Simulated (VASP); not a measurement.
# CuTe (Pmmn) in VASP: single point with PBEsol

Aim: the single point of CuTe with PBEsol.

Everything below comes from runs of VASP 6.6.1. Logs are shortened: lines on timing, memory, paths and dates and some standing lists are left out, and cuts for length are marked.

**1. The cell of the first run**

Symmetry: Pmmn, No. 59, orthorhombic system. The conventional cell has a = 3.100 Å, b = 4.020 Å, c = 6.860 Å, α = 90.00°, β = 90.00°, γ = 90.00°. Cu (site symmetry mm2) has 4 Te at 2.54 to 2.73 Å and 6 Cu at 2.63 to 3.10 Å within 3.3 Å. Te (site symmetry mm2) has 4 Cu at 2.54 to 2.73 Å and 2 Te at 3.10 Å within 3.3 Å.

**2. Single point, PBEsol**

Contents of INCAR:

```
PREC = Accurate ; ENCUT = 520
EDIFF = 1E-6 ; ISMEAR = 0
SIGMA = 0.15 ; LREAL = False
LASPH = True ; NELM = 60
ALGO = Normal ; ISIF = 2
LWAVE = False ; LCHARG = False
GGA = PS ; NBANDS = 25
```

Contents of KPOINTS:

```
regular mesh
0
Gamma
  16 12 8
```

Contents of POSCAR:

```
CuTe
1.0
    3.1000000000      0.0000000000      0.0000000000
    0.0000000000      4.0200000000      0.0000000000
    0.0000000000      0.0000000000      6.8600000000
Cu Te
2 2
Direct
    0.0000000000      0.5000000000      0.4490000000
    0.5000000000      0.0000000000      0.5510000000
    0.0000000000      0.0000000000      0.2230000000
    0.5000000000      0.5000000000      0.7770000000
```

Potentials or basis: VASP PAW PBE potentials, release 64 (Cu, Te).

Started as:

```sh
cat potpaw_PBE.64/Cu/POTCAR potpaw_PBE.64/Te/POTCAR > POTCAR
mpirun -np 1 vasp_std > vasp.out
```

OUTCAR:

```text
PREC = Accurate
   ENCUT = 520
   EDIFF = 1E-6
   ISMEAR = 0
   LREAL = False
   LASPH = True
   NELM = 60
   ISIF = 2
   GGA = PS

 ion  position               nearest neighbor table
   1  0.000  0.500  0.449-   3 2.54   3 2.54   2 2.63   2 2.63   2 2.63   2 2.63   4 2.73   4 2.73

   2  0.500  0.000  0.551-   4 2.54   4 2.54   1 2.63   1 2.63   1 2.63   1 2.63   3 2.73   3 2.73

   3  0.000  0.000  0.223-   1 2.54   1 2.54   2 2.73   2 2.73
   4  0.500  0.500  0.777-   2 2.54   2 2.54   1 2.73   1 2.73

  LATTYP: Found a simple orthorhombic cell.
 ALAT       =     3.1000000000
 B/A-ratio  =     1.2967741935
 C/A-ratio  =     2.2129032258

  Lattice vectors:

 A1 = (   3.1000000000,   0.0000000000,   0.0000000000)
 A2 = (   0.0000000000,   4.0200000000,   0.0000000000)
 A3 = (   0.0000000000,   0.0000000000,   6.8600000000)

Analysis of symmetry for initial positions (statically):
=====================================================================
 Subroutine PRICEL returns:
 Original cell was already a primitive cell.

 Routine SETGRP: Setting up the symmetry group for a
 simple orthorhombic supercell.

 Subroutine GETGRP returns: Found  8 space group operations
 (whereof  4 operations were pure point group operations)
 out of a pool of  8 trial point group operations.

The static configuration has the point symmetry C_2v.
 The point group associated with its full space group is D_2h.

Analysis of symmetry for dynamics (positions and initial velocities):
=====================================================================
 Subroutine PRICEL returns:
 Original cell was already a primitive cell.

 Routine SETGRP: Setting up the symmetry group for a
 simple orthorhombic supercell.

 Subroutine GETGRP returns: Found  8 space group operations
 (whereof  4 operations were pure point group operations)
 out of a pool of  8 trial point group operations.

The dynamic configuration has the point symmetry C_2v.
 The point group associated with its full space group is D_2h.

 Subroutine INISYM returns: Found  8 space group operations
 (whereof  4 operations are pure point group operations),
 and found     1 'primitive' translations

----------------------------------------------------------------------------------------

[... 88 lines left out ...]
   ISTART =      0    job   : 0-new  1-cont  2-samecut
   ICHARG =      2    charge: 1-file 2-atom 10-const
   ISPIN  =      1    spin polarized calculation?
   LNONCOLLINEAR =      F non collinear calculations
   LSORBIT =      F    spin-orbit coupling
   LASPH  =      T    aspherical Exc in radial PAW
   ENCUT  =  520.0 eV  38.22 Ry    6.18 a.u.   5.76  7.47 12.76*2*pi/ulx,y,z
   NELM   =     60;   NELMIN=  2; NELMDL= -5     # of ELM steps
   EDIFF  = 0.1E-05   stopping-criterion for ELM
   LREAL  =      F    real-space projection
   EDIFFG = 0.1E-04   stopping-criterion for IOM
   NSW    =      0    number of steps for IOM
   IBRION =     -1    ionic relax: 0-MD 1-quasi-New 2-CG
   NFREE  =      0    steps in history (QN), initial steepest desc. (CG)
   ISIF   =      2    stress and relaxation
   ISYM   =      2    0-nonsym 1-usesym 2-fastsym
   POTIM  = 0.5000    time-step for ionic-motion
   TEBEG  =    0.0;   TEEND  =   0.0 temperature during run
   PSTRESS=    0.0 pullay stress
   NELECT =      34.0000    total number of electrons
   NUPDOWN=      -1.0000    fix difference up-down
   EMIN   =  10.00;   EMAX   =-10.00  energy-range for DOS
   EFERMI =   0.00;   METHOD = LEGACY
   ISMEAR =     0;   SIGMA  =   0.15  broadening in eV -4-tet -1-fermi 0-gaus
   EFERMI_NEDOS =   21; number of points for ismear=-14 and -15
   IALGO  =     38    algorithm
   IMIX   =      4    mixing-type and parameters
     AMIX     =   0.40;   BMIX     =  1.00
     AMIX_MAG =   1.60;   BMIX_MAG =  1.00
  volume/ion in A,a.u.               =      21.37       144.23
  Fermi-wavevector in a.u.,A,eV,Ry     =   1.203919  2.275077 19.720562  1.449420
  Thomas-Fermi vector in A             =   2.339659
   LORBIT       =      0    0 simple, 1 ext, 2 COOP (PROOUT), +10 PAW based schemes
   GGA     = PS    functional components
   LHFCALC =     F    Hartree Fock is set to
   AEXX    =    0.0000 exact exchange contribution
   IVDW    =     0    specifies the selected vdW correction
   LEPSILON=     F    determine dielectric tensor
   LRPA    =     F    only Hartree local field effects (RPA)
 non-spin polarized calculation
 Gauss-broadening in eV      SIGMA  =   0.15
  energy-cutoff  :      520.00
  volume of cell :       85.49
 maximum number of plane-waves:      2328
 NGX is ok and might be reduce to    24
   NGX = 11   NGY = 15   NGZ = 25

 number of electron      34.0000022 magnetization

 Free energy of the ion-electron system (eV)
  ---------------------------------------------------
  ext. energy  EPLUGINS =         0.00000000
  ---------------------------------------------------
  free energy    TOTEN  =       -15.86987294 eV

  energy without entropy =      -15.85545577  energy(sigma->0) =      -15.86266436

 E-fermi :   6.9949     XC(G=0): -10.4934

 val. band max:        6.9913939876   @ k =   0.3125   0.1667   0.1250
 cond. band min:       6.9977193599   @ k =   0.1875   0.4167   0.1250
 fundamental gap:      0.0063253723
 Fermi energy:         6.9948562618

 k-point     1 :       0.0000    0.0000    0.0000
  band No.  band energies     occupation
      1      -6.4846      2.00000
      2      -5.3826      2.00000
      3       0.1048      2.00000
      4       2.5647      2.00000
      5       2.6043      2.00000
      6       3.5023      2.00000
[... 661 lines left out ...]
     24      14.1324      0.00000
     25      14.2462      0.00000

 [... further k-points ...]
[... 5 lines left out ...]
  --------------------------------------------------------------------------------------
  -------------------------------------------------------------------------------------
  Total        0.7425521      0.7348652      1.0981650      0.0000000      0.0000000      0.0000000
  in kB       13.9163592     13.7722973     20.5809924      0.0000000      0.0000000      0.0000000
  external PRESSURE =      16.0898830 kB  Pullay stress =       0.0000000 kB

 VOLUME and BASIS-vectors are now :
 -----------------------------------------------------------------------------
  energy-cutoff  :      520.00
  volume of cell :       85.49
      direct lattice vectors                 reciprocal lattice vectors
     3.100000000  0.000000000  0.000000000     0.322580645  0.000000000  0.000000000
     0.000000000  4.020000000  0.000000000     0.000000000  0.248756219  0.000000000
     0.000000000  0.000000000  6.860000000     0.000000000  0.000000000  0.145772595

 POSITION                                       TOTAL-FORCE (eV/Angst)
 -----------------------------------------------------------------------------------
      0.00000      2.01000      3.08014         0.000000      0.000000      0.271228
      1.55000      0.00000      3.77986         0.000000      0.000000     -0.271228
      0.00000      0.00000      1.52978         0.000000      0.000000     -0.282758
      1.55000      2.01000      5.33022         0.000000      0.000000      0.282758
 -----------------------------------------------------------------------------------
    total drift:                                0.000000      0.000000      0.000000

  FREE ENERGIE OF THE ION-ELECTRON SYSTEM (eV)
  ---------------------------------------------------
  free  energy   TOTEN  =       -15.8698729398 eV

  energy  without entropy=      -15.8554557710  energy(sigma->0) =      -15.86266436
```

OSZICAR:

```text
N       E                     dE             d eps       ncg     rms          rms(c)
DAV:   1     0.234554395271E+03    0.23455E+03   -0.14215E+04 15750   0.158E+03
DAV:   2     0.623154409418E+00   -0.23393E+03   -0.22165E+03 15791   0.310E+02
DAV:   3    -0.171602509598E+02   -0.17783E+02   -0.17062E+02 20497   0.109E+02
DAV:   4    -0.178364693428E+02   -0.67622E+00   -0.67406E+00 21459   0.183E+01
[... 10 lines left out ...]
DAV:  15    -0.158698797638E+02    0.93983E-05   -0.70082E-06 18658   0.154E-02    0.145E-01
DAV:  16    -0.158698754309E+02    0.43329E-05   -0.32544E-06 18943   0.923E-03    0.103E-01
DAV:  17    -0.158698742615E+02    0.11694E-05   -0.43987E-07  9052   0.865E-03    0.835E-02
DAV:  18    -0.158698729767E+02    0.12848E-05   -0.27358E-06 16116   0.758E-03    0.302E-02
DAV:  19    -0.158698729398E+02    0.36861E-07   -0.30805E-07  8482   0.357E-03
   1 F= -.15869873E+02 E0= -.15862664E+02  d E =-.144172E-01
```

stdout:

```text
POSCAR found type information on POSCAR CuTe
 POSCAR found :  2 types and       4 ions
 scaLAPACK will be used
 -----------------------------------------------------------------------------
|                                                                             |
|                                                                             |
|     You enforced a specific xc type in the INCAR file but a different       |
|     I HOPE YOU KNOW WHAT YOU ARE DOING!                                     |
|                                                                             |
 -----------------------------------------------------------------------------

 LDA part: xc-table for (Slater+PW92), standard interpolation
 POSCAR, INCAR and KPOINTS ok, starting setup
 FFT: planning ... GRIDC
 FFT: planning ... GRID_SOFT
 FFT: planning ... GRID
 WAVECAR not read
 entering main loop
```

It took 5 min on 1 thread of Intel Xeon 6975P-C (Granite Rapids), shared host; peak memory 0.65 GiB.

Results:

```yaml
Free_energy: -15.8699 eV
Pressure: 1.6 GPa
Largest_force: 0.283 eV/Å
Band_gap_on_the_k_mesh: zero (bands 17 and 18 overlap by 4.98 eV)
```

Forces on the atoms (eV/Å):
```
Cu   0.000  0.000  0.271
Cu   0.000  0.000 -0.271
Te   0.000  0.000 -0.283
Te   0.000  0.000  0.283
```

Levels at points of the mesh, in eV from the Fermi level:
| k point | band 14 | band 15 | band 16 | band 17 | band 18 | band 19 | band 20 | band 21 |
| --- | --- | --- | --- | --- | --- | --- | --- | --- |
| (0.00, 0.00, 0.00) | -2.00 | -0.94 | 0.30 | 1.64 | 1.96 | 2.45 | 3.49 | 3.77 |
| (0.50, 0.00, 0.00) | -2.47 | -1.40 | -1.40 | 0.56 | 0.56 | 3.28 | 3.28 | 5.27 |
| (0.00, 0.50, 0.00) | -2.46 | -2.34 | -2.34 | 3.21 | 3.21 | 4.47 | 4.47 | 6.12 |
| (0.50, 0.50, 0.00) | -2.24 | -1.83 | -1.83 | -1.72 | -1.72 | 2.13 | 2.13 | 2.47 |
| (0.00, 0.00, 0.50) | -2.15 | -2.00 | -0.43 | 2.31 | 2.49 | 2.98 | 2.98 | 4.65 |
| (0.50, 0.00, 0.50) | -2.36 | -0.61 | -0.61 | 0.58 | 0.58 | 1.51 | 1.51 | 5.45 |
| (0.00, 0.50, 0.50) | -2.46 | -1.90 | -1.90 | 1.71 | 1.71 | 3.22 | 3.22 | 8.36 |
| (0.50, 0.50, 0.50) | -2.31 | -2.07 | -2.07 | -1.57 | -1.57 | 3.50 | 3.50 | 3.78 |

Caveat: the PAW data sets were made with another functional, which shifts forces and pressure a little; spin-orbit coupling is left out, which moves the levels of the heavy elements; this functional lacks dispersion, which binds layers or chains, so the pressure and a relaxed spacing across them are unreliable.
